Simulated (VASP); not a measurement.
# Cu2Te (P6/mmm) in VASP: notebook, part 2 of 3

VASP 6.6.1. The steps go on from the part before.

### 4 Single point, PBEsol

This run uses another cell than the first one, of 22.01 Å³/atom.

INCAR reads:

```
PREC     = Accurate       # precision mode
ENCUT    = 520            # plane-wave cutoff, eV
EDIFF    = 1E-7           # SCF threshold, eV
ISMEAR   = 0              # smearing method
SIGMA    = 0.15           # smearing width, eV
LREAL    = False          # projectors in reciprocal space
LASPH    = True           # aspherical terms in the spheres
NELM     = 60             # most SCF steps
ALGO     = Normal         # electronic algorithm
ISIF     = 2              # what is computed and relaxed
LWAVE    = False          # write WAVECAR
LCHARG   = False          # write CHGCAR
GGA      = PS             # functional
NBANDS   = 37             # bands
```

KPOINTS reads:

```
regular mesh
0
Gamma
  7 7 3
```

POSCAR reads:

```
Cu2Te
1.0
    4.2095414897      0.0000000000      0.0000000000
   -2.1047707449      3.6455698684      0.0000000000
    0.0000000000      0.0000000000      8.6039162493
Cu Te
4 2
Direct
    0.6666666667      0.3333333333      0.1453396056
    0.3333333333      0.6666666667      0.1453396056
    0.3333333333      0.6666666667      0.8546603944
    0.6666666667      0.3333333333      0.8546603944
    0.0000000000      0.0000000000      0.2629498465
    0.0000000000      0.0000000000      0.7370501535
```

Potentials or basis: VASP PAW PBE potentials, release 64 (Cu, Te).

On the command line:

```bash
> cat potpaw_PBE.64/Cu/POTCAR potpaw_PBE.64/Te/POTCAR > POTCAR
> mpirun -np 1 vasp_std > vasp.out
```

OUTCAR:

```text
PREC = Accurate
   ENCUT = 520
   EDIFF = 1E-7
   ISMEAR = 0
   LREAL = False
   LASPH = True
   NELM = 60
   ISIF = 2
   GGA = PS

 ion  position               nearest neighbor table
   1  0.667  0.333  0.145-   2 2.43   2 2.43   2 2.43   4 2.50   5 2.63   5 2.63   5 2.63
   2  0.333  0.667  0.145-   1 2.43   1 2.43   1 2.43   3 2.50   5 2.63   5 2.63   5 2.63
   3  0.333  0.667  0.855-   4 2.43   4 2.43   4 2.43   2 2.50   6 2.63   6 2.63   6 2.63
   4  0.667  0.333  0.855-   3 2.43   3 2.43   3 2.43   1 2.50   6 2.63   6 2.63   6 2.63
   5  0.000  0.000  0.263-   1 2.63   2 2.63   1 2.63   2 2.63   1 2.63   2 2.63
   6  0.000  0.000  0.737-   3 2.63   4 2.63   4 2.63   3 2.63   4 2.63   3 2.63
[... 838 lines left out ...]
  Total        0.3196072      0.3196072      0.1216042     -0.0000000      0.0000000      0.0000000
  in kB        3.8782052      3.8782052      1.4755795     -0.0000000      0.0000000      0.0000000
  external PRESSURE =       3.0773300 kB  Pullay stress =       0.0000000 kB

 VOLUME and BASIS-vectors are now :
 -----------------------------------------------------------------------------
  energy-cutoff  :      520.00
  volume of cell :      132.04
      direct lattice vectors                 reciprocal lattice vectors
     4.209541490  0.000000000  0.000000000     0.237555563  0.137152768  0.000000000
    -2.104770745  3.645569868  0.000000000     0.000000000  0.274305537  0.000000000
     0.000000000  0.000000000  8.603916249     0.000000000  0.000000000  0.116226143

 POSITION                                       TOTAL-FORCE (eV/Angst)
 -----------------------------------------------------------------------------------
      2.10477      1.21519      1.25049         0.000000     -0.000000      0.002427
     -0.00000      2.43038      1.25049        -0.000000      0.000000      0.002427
     -0.00000      2.43038      7.35343        -0.000000      0.000000     -0.002427
      2.10477      1.21519      7.35343         0.000000     -0.000000     -0.002427
      0.00000      0.00000      2.26240         0.000000     -0.000000      0.021410
      0.00000      0.00000      6.34152         0.000000     -0.000000     -0.021410
 -----------------------------------------------------------------------------------
    total drift:                               -0.000000      0.000000     -0.000000

  FREE ENERGIE OF THE ION-ELECTRON SYSTEM (eV)
  ---------------------------------------------------
  free  energy   TOTEN  =       -23.4932783277 eV

  energy  without entropy=      -23.4693573665  energy(sigma->0) =      -23.48131785
```

OSZICAR:

```text
N       E                     dE             d eps       ncg     rms          rms(c)
DAV:   1     0.454332897450E+03    0.45433E+03   -0.23548E+04  1184   0.189E+03
DAV:   2     0.176725426154E+02   -0.43666E+03   -0.42304E+03  1184   0.379E+02
DAV:   3    -0.249115577408E+02   -0.42584E+02   -0.40950E+02  1390   0.159E+02
[... 10 lines left out ...]
DAV:  14    -0.234932757577E+02    0.12928E-04   -0.95531E-05  1755   0.143E-01    0.685E-02
DAV:  15    -0.234932768725E+02   -0.11147E-05   -0.26559E-05  1844   0.359E-02    0.120E-02
DAV:  16    -0.234932777468E+02   -0.87437E-06   -0.24538E-06  1283   0.990E-03    0.142E-02
DAV:  17    -0.234932782435E+02   -0.49664E-06   -0.29926E-07  1136   0.381E-03    0.880E-03
DAV:  18    -0.234932783623E+02   -0.11879E-06   -0.34906E-07  1134   0.547E-03    0.872E-04
DAV:  19    -0.234932783277E+02    0.34554E-07   -0.47730E-08   907   0.199E-03
   1 F= -.23493278E+02 E0= -.23481318E+02  d E =-.239210E-01
```

It took 53 s on 1 thread of Intel Xeon 6975P-C (Granite Rapids), shared host; peak memory 0.27 GiB.

What came out:

| Property | Result |
| --- | --- |
| Free energy | -23.4933 eV |
| Pressure | 0.3 GPa |
| Largest force | 0.021 eV/Å |
| Band gap on the k mesh | zero (bands 28 and 29 overlap by 0.93 eV) |

Forces in eV/Å, atoms in the order of the input:
```
Cu   0.000  0.000  0.002
Cu   0.000  0.000  0.002
Cu   0.000  0.000 -0.002
Cu   0.000  0.000 -0.002
Te   0.000  0.000  0.021
Te   0.000  0.000 -0.021
```

Caveat: the PAW data sets were made with another functional, which shifts forces and pressure a little; spin-orbit coupling is left out, which moves the levels of the heavy elements; this functional lacks dispersion, which binds the layers, so the pressure and a relaxed spacing across them are unreliable.

### 5 Relaxation of cell and atoms, BLYP+D3(BJ)

This run uses another cell than the first one, of 22.79 Å³/atom.

INCAR reads:

```
SYSTEM = Cu2Te
PREC = Accurate
ENCUT = 600
EDIFF = 1E-6
ISMEAR = 0
SIGMA = 0.15
LREAL = .False.
LASPH = .True.
NELM = 60
ALGO = Normal
ISIF = 3
LWAVE = .False.
LCHARG = .False.
GGA = B5
ALDAX = 1.0
AGGAX = 1.0
AGGAC = 1.0
ALDAC = 0.0
IVDW = 12
IBRION = 2
NSW = 80
EDIFFG = -0.01
VDW_S6 = 1.0
VDW_S8 = 2.6996
VDW_A1 = 0.4298
VDW_A2 = 4.2359
```

KPOINTS reads:

```
regular mesh
0
Gamma
  7 7 3
  0 0 0
```

POSCAR reads:

```
Cu2Te
1.0
    4.3040140000      0.0000000000      0.0000000000
   -2.1520070000      3.7273860000      0.0000000000
    0.0000000000      0.0000000000      8.5234770000
Cu Te
4 2
Direct
    0.6666666667      0.3333333333      0.1519540000
    0.3333333333      0.6666666667      0.1519540000
    0.3333333333      0.6666666667      0.8480460000
    0.6666666667      0.3333333333      0.8480460000
    0.0000000000      0.0000000000      0.2661880000
    0.0000000000      0.0000000000      0.7338120000
```

Potentials or basis: VASP PAW PBE potentials, release 64 (Cu, Te).

On the command line:

```bash
> cat potpaw_PBE.64/Cu/POTCAR potpaw_PBE.64/Te/POTCAR > POTCAR
> mpirun -np 1 vasp_std > vasp.out
```

OUTCAR:

```text
SYSTEM = Cu2Te
   PREC = Accurate
   ENCUT = 600
   EDIFF = 1E-6
   ISMEAR = 0
   LREAL = .False.
   LASPH = .True.
   NELM = 60
   ISIF = 3
   GGA = B5
   IVDW = 12
   IBRION = 2
   NSW = 80
   EDIFFG = -0.01
 IVDW          = 12

 ion  position               nearest neighbor table
   1  0.667  0.333  0.152-   2 2.48   2 2.48   2 2.48   4 2.59   5 2.67   5 2.67   5 2.67
   2  0.333  0.667  0.152-   1 2.48   1 2.48   1 2.48   3 2.59   5 2.67   5 2.67   5 2.67
   3  0.333  0.667  0.848-   4 2.48   4 2.48   4 2.48   2 2.59   6 2.67   6 2.67   6 2.67
   4  0.667  0.333  0.848-   3 2.48   3 2.48   3 2.48   1 2.59   6 2.67   6 2.67   6 2.67
   5  0.000  0.000  0.266-   1 2.67   2 2.67   1 2.67   2 2.67   1 2.67   2 2.67
   6  0.000  0.000  0.734-   3 2.67   4 2.67   4 2.67   3 2.67   4 2.67   3 2.67

  LATTYP: Found a hexagonal cell.
 ALAT       =     4.3040140000
 C/A-ratio  =     1.9803553148

  Lattice vectors:

 A1 = (   4.3040140000,   0.0000000000,   0.0000000000)
 A2 = (  -2.1520070000,   3.7273860000,   0.0000000000)
 A3 = (   0.0000000000,   0.0000000000,   8.5234770000)

Analysis of symmetry for initial positions (statically):
=====================================================================
 Subroutine PRICEL returns:
 Original cell was already a primitive cell.

 Routine SETGRP: Setting up the symmetry group for a
 hexagonal supercell.

 Subroutine GETGRP returns: Found 24 space group operations
 (whereof 24 operations were pure point group operations)
 out of a pool of 24 trial point group operations.

The static configuration has the point symmetry D_6h.
[... 163 lines left out ...]

 E-fermi :   5.4814     XC(G=0):  -8.9150

 val. band max:        5.4244215208   @ k =   0.1429   0.0000   0.3333
 cond. band min:       5.5016132280   @ k =   0.1429   0.0000   0.0000
 fundamental gap:      0.0771917072
 Fermi energy:         5.4813772105

 k-point     1 :       0.0000    0.0000    0.0000
  band No.  band energies     occupation
      1      -7.0426      2.00000
      2      -6.7339      2.00000
      3       0.0204      2.00000
      4       1.0154      2.00000
      5       1.0154      2.00000
      6       1.1458      2.00000
[... 690 lines left out ...]
  FREE ENERGIE OF THE ION-ELECTRON SYSTEM (eV)
  ---------------------------------------------------
  free  energy   TOTEN  =       -22.3763985098 eV

  energy  without entropy=      -22.3478452145  energy(sigma->0) =      -22.36212186

[... ionic steps 4 to 40 ...]

--------------------------------------- Ionic step       41  -------------------------------------------

 number of electron      55.9999977 magnetization

------------------------ aborting loop because EDIFF is reached ----------------------------------------
[... 83 lines left out ...]
--------------------------------------- Ionic step       43  -------------------------------------------

 number of electron      55.9999979 magnetization

 Free energy of the ion-electron system (eV)
  ---------------------------------------------------
  ext. energy  EPLUGINS =         0.00000000
  ---------------------------------------------------
  free energy    TOTEN  =       -16.21974066 eV

  energy without entropy =      -16.18761461  energy(sigma->0) =      -16.20367763

 E-fermi :   6.8202     XC(G=0):  -9.6982

 val. band max:        6.8146301677   @ k =   0.4286   0.1429   0.3333
 cond. band min:       6.8909298212   @ k =   0.4286   0.1429   0.0000
 fundamental gap:      0.0762996535
 Fermi energy:         6.8202135285

 k-point     1 :       0.0000    0.0000    0.0000
  band No.  band energies     occupation
      1      -6.1827      2.00000
      2      -5.2235      2.00000
      3       0.2667      2.00000
      4       2.5052      2.00000
      5       2.5052      2.00000
      6       2.7687      2.00000
[... 602 lines left out ...]
  FREE ENERGIE OF THE ION-ELECTRON SYSTEM (eV)
  ---------------------------------------------------
  free  energy   TOTEN  =       -22.4830299822 eV

  energy  without entropy=      -22.4509039362  energy(sigma->0) =      -22.46696696

 reached required accuracy - stopping structural energy minimisation
```

OSZICAR:

```text
N       E                     dE             d eps       ncg     rms          rms(c)
DAV:   1     0.470706905073E+03    0.47071E+03   -0.26182E+04  1056   0.233E+03
DAV:   2     0.268333058778E+02   -0.44387E+03   -0.43631E+03  1056   0.430E+02
DAV:   3    -0.172089828367E+02   -0.44042E+02   -0.43015E+02  1381   0.183E+02
DAV:   4    -0.193596616659E+02   -0.21507E+01   -0.21362E+01  1664   0.412E+01
[... 407 lines left out ...]
DAV:   1    -0.162197868709E+02    0.13066E-02   -0.10203E-03  1158   0.485E-01    0.570E-02
DAV:   2    -0.162197628171E+02    0.24054E-04   -0.48228E-04  1216   0.469E-01    0.275E-02
DAV:   3    -0.162197429333E+02    0.19884E-04   -0.11045E-04  1259   0.242E-01    0.127E-02
DAV:   4    -0.162197410381E+02    0.18952E-05   -0.76306E-06  1369   0.251E-02    0.597E-03
DAV:   5    -0.162197406563E+02    0.38186E-06   -0.11083E-06   536   0.223E-02
  43 F= -.22483030E+02 E0= -.22466967E+02  d E =-.400295E-03
```

CONTCAR:

```text
Cu2Te
   1.00000000000000
     4.2247670660852270    0.0000000000000000   -0.0000000000000000
    -2.1123835330426135    3.6587561113862037    0.0000000000000001
     0.0000000000000000   -0.0000000000000000    7.7365896061351220
  Cu              Te
     4     2
Direct
     0.6666666667000030    0.3333333332999970    0.1544909009979519
     0.3333333332999970    0.6666666667000030    0.1544909009979519
     0.3333333332999970    0.6666666667000030    0.8455090990020483
     0.6666666667000030    0.3333333332999970    0.8455090990020483
     0.0000000000000000    0.0000000000000000    0.3031665048204465
     0.0000000000000000    0.0000000000000000    0.6968334951795534

  0.00000000E+00  0.00000000E+00  0.00000000E+00
  0.00000000E+00  0.00000000E+00  0.00000000E+00
  0.00000000E+00  0.00000000E+00  0.00000000E+00
  0.00000000E+00  0.00000000E+00  0.00000000E+00
  0.00000000E+00  0.00000000E+00  0.00000000E+00
  0.00000000E+00  0.00000000E+00  0.00000000E+00
```

Wall time 33 min (1 thread of Intel Xeon 6975P-C (Granite Rapids), shared host); peak memory 0.37 GiB.

Results:

```yaml
Free_energy: -22.4830 eV
Relaxed_volume: 19.93 Å³/atom
Relaxed_cell: a = 4.225 Å, b = 4.225 Å, c = 7.737 Å, α = 90.00°, β = 90.00°, γ = 120.00°
Space_group_after_relaxing_to_0.1_Å: P6/mmm (No. 191)
Energy_gained_by_relaxing: 27.9 meV/atom
Ionic_steps: 43
Pressure_after_relaxing: 0.0 GPa
Largest_force_after_relaxing: 0.008 eV/Å
Band_gap_on_the_k_mesh: zero (bands 28 and 29 overlap by 0.71 eV)
Dispersion_energy_per_atom: -1.044 eV
```

Forces on the atoms (eV/Å):
```
Cu   0.000  0.000  0.008
Cu   0.000  0.000  0.008
Cu   0.000  0.000 -0.008
Cu   0.000  0.000 -0.008
Te   0.000  0.000 -0.006
Te   0.000  0.000  0.006
```

Step by step:
| step | energy change (eV) | largest force (eV/Å) | pressure (GPa) | volume (Å³) |
| --- | --- | --- | --- | --- |
| 1 | 0.0000 | 0.2684 | -1.92 | 136.74 |
| 3 | -0.0608 | 0.5662 | 1.05 | 129.46 |
| 5 | -0.0960 | 0.3821 | 0.32 | 127.90 |
| 7 | -0.1322 | 0.0996 | -1.14 | 128.84 |
| 9 | -0.1468 | 0.0920 | -0.45 | 126.99 |
| 11 | -0.1489 | 0.1135 | -0.04 | 125.86 |
| 13 | -0.1583 | 0.0722 | 0.48 | 123.78 |
| 15 | -0.1595 | 0.0524 | -0.04 | 124.20 |
| 17 | -0.1601 | 0.0311 | -0.16 | 124.19 |
| 19 | -0.1602 | 0.0442 | -0.19 | 123.89 |
| 21 | -0.1611 | 0.0203 | 0.11 | 123.42 |
| 23 | -0.1615 | 0.0201 | -0.05 | 123.31 |
| 25 | -0.1616 | 0.0226 | -0.20 | 123.24 |
| 27 | -0.1616 | 0.0228 | -0.07 | 123.23 |
| 29 | -0.1617 | 0.0390 | 0.01 | 122.78 |
| 31 | -0.1618 | 0.0489 | 0.07 | 122.52 |
| 33 | -0.1618 | 0.0545 | 0.07 | 122.28 |
| 35 | -0.1627 | 0.0578 | 0.15 | 121.67 |
| 37 | -0.1670 | 0.0110 | 0.42 | 119.24 |
| 39 | -0.1669 | 0.0174 | 0.20 | 119.47 |
| 41 | -0.1670 | 0.0109 | 0.12 | 119.30 |
| 43 | -0.1674 | 0.0082 | 0.01 | 119.59 |

Final structure:
```cif
data_structure
_symmetry_space_group_name_H-M 'P 1'
_symmetry_Int_Tables_number 1
_cell_length_a 4.2248
_cell_length_b 4.2248
_cell_length_c 7.7366
_cell_angle_alpha 90.000
_cell_angle_beta 90.000
_cell_angle_gamma 120.000
_cell_volume 119.59
loop_
_atom_site_label
_atom_site_type_symbol
_atom_site_fract_x
_atom_site_fract_y
_atom_site_fract_z
_atom_site_occupancy
Cu1 Cu 0.66667 0.33333 0.15449 1
Cu2 Cu 0.33333 0.66667 0.15449 1
Cu3 Cu 0.33333 0.66667 0.84551 1
Cu4 Cu 0.66667 0.33333 0.84551 1
Te1 Te 0.00000 0.00000 0.30317 1
Te2 Te 0.00000 0.00000 0.69683 1
```

Levels at points of the mesh, in eV from the Fermi level:
```csv
k point,band 24,band 25,band 26,band 27,band 28,band 29,band 30,band 31,band 32,band 33
"(0.00, 0.00, 0.00)",-0.75,-0.15,-0.15,-0.14,0.62,0.62,1.82,2.22,3.12,3.12
```

Caveat: the PAW data sets were made with another functional, which shifts forces and pressure a little; spin-orbit coupling is left out, which moves the levels of the heavy elements.

[end of part 2 of 3]
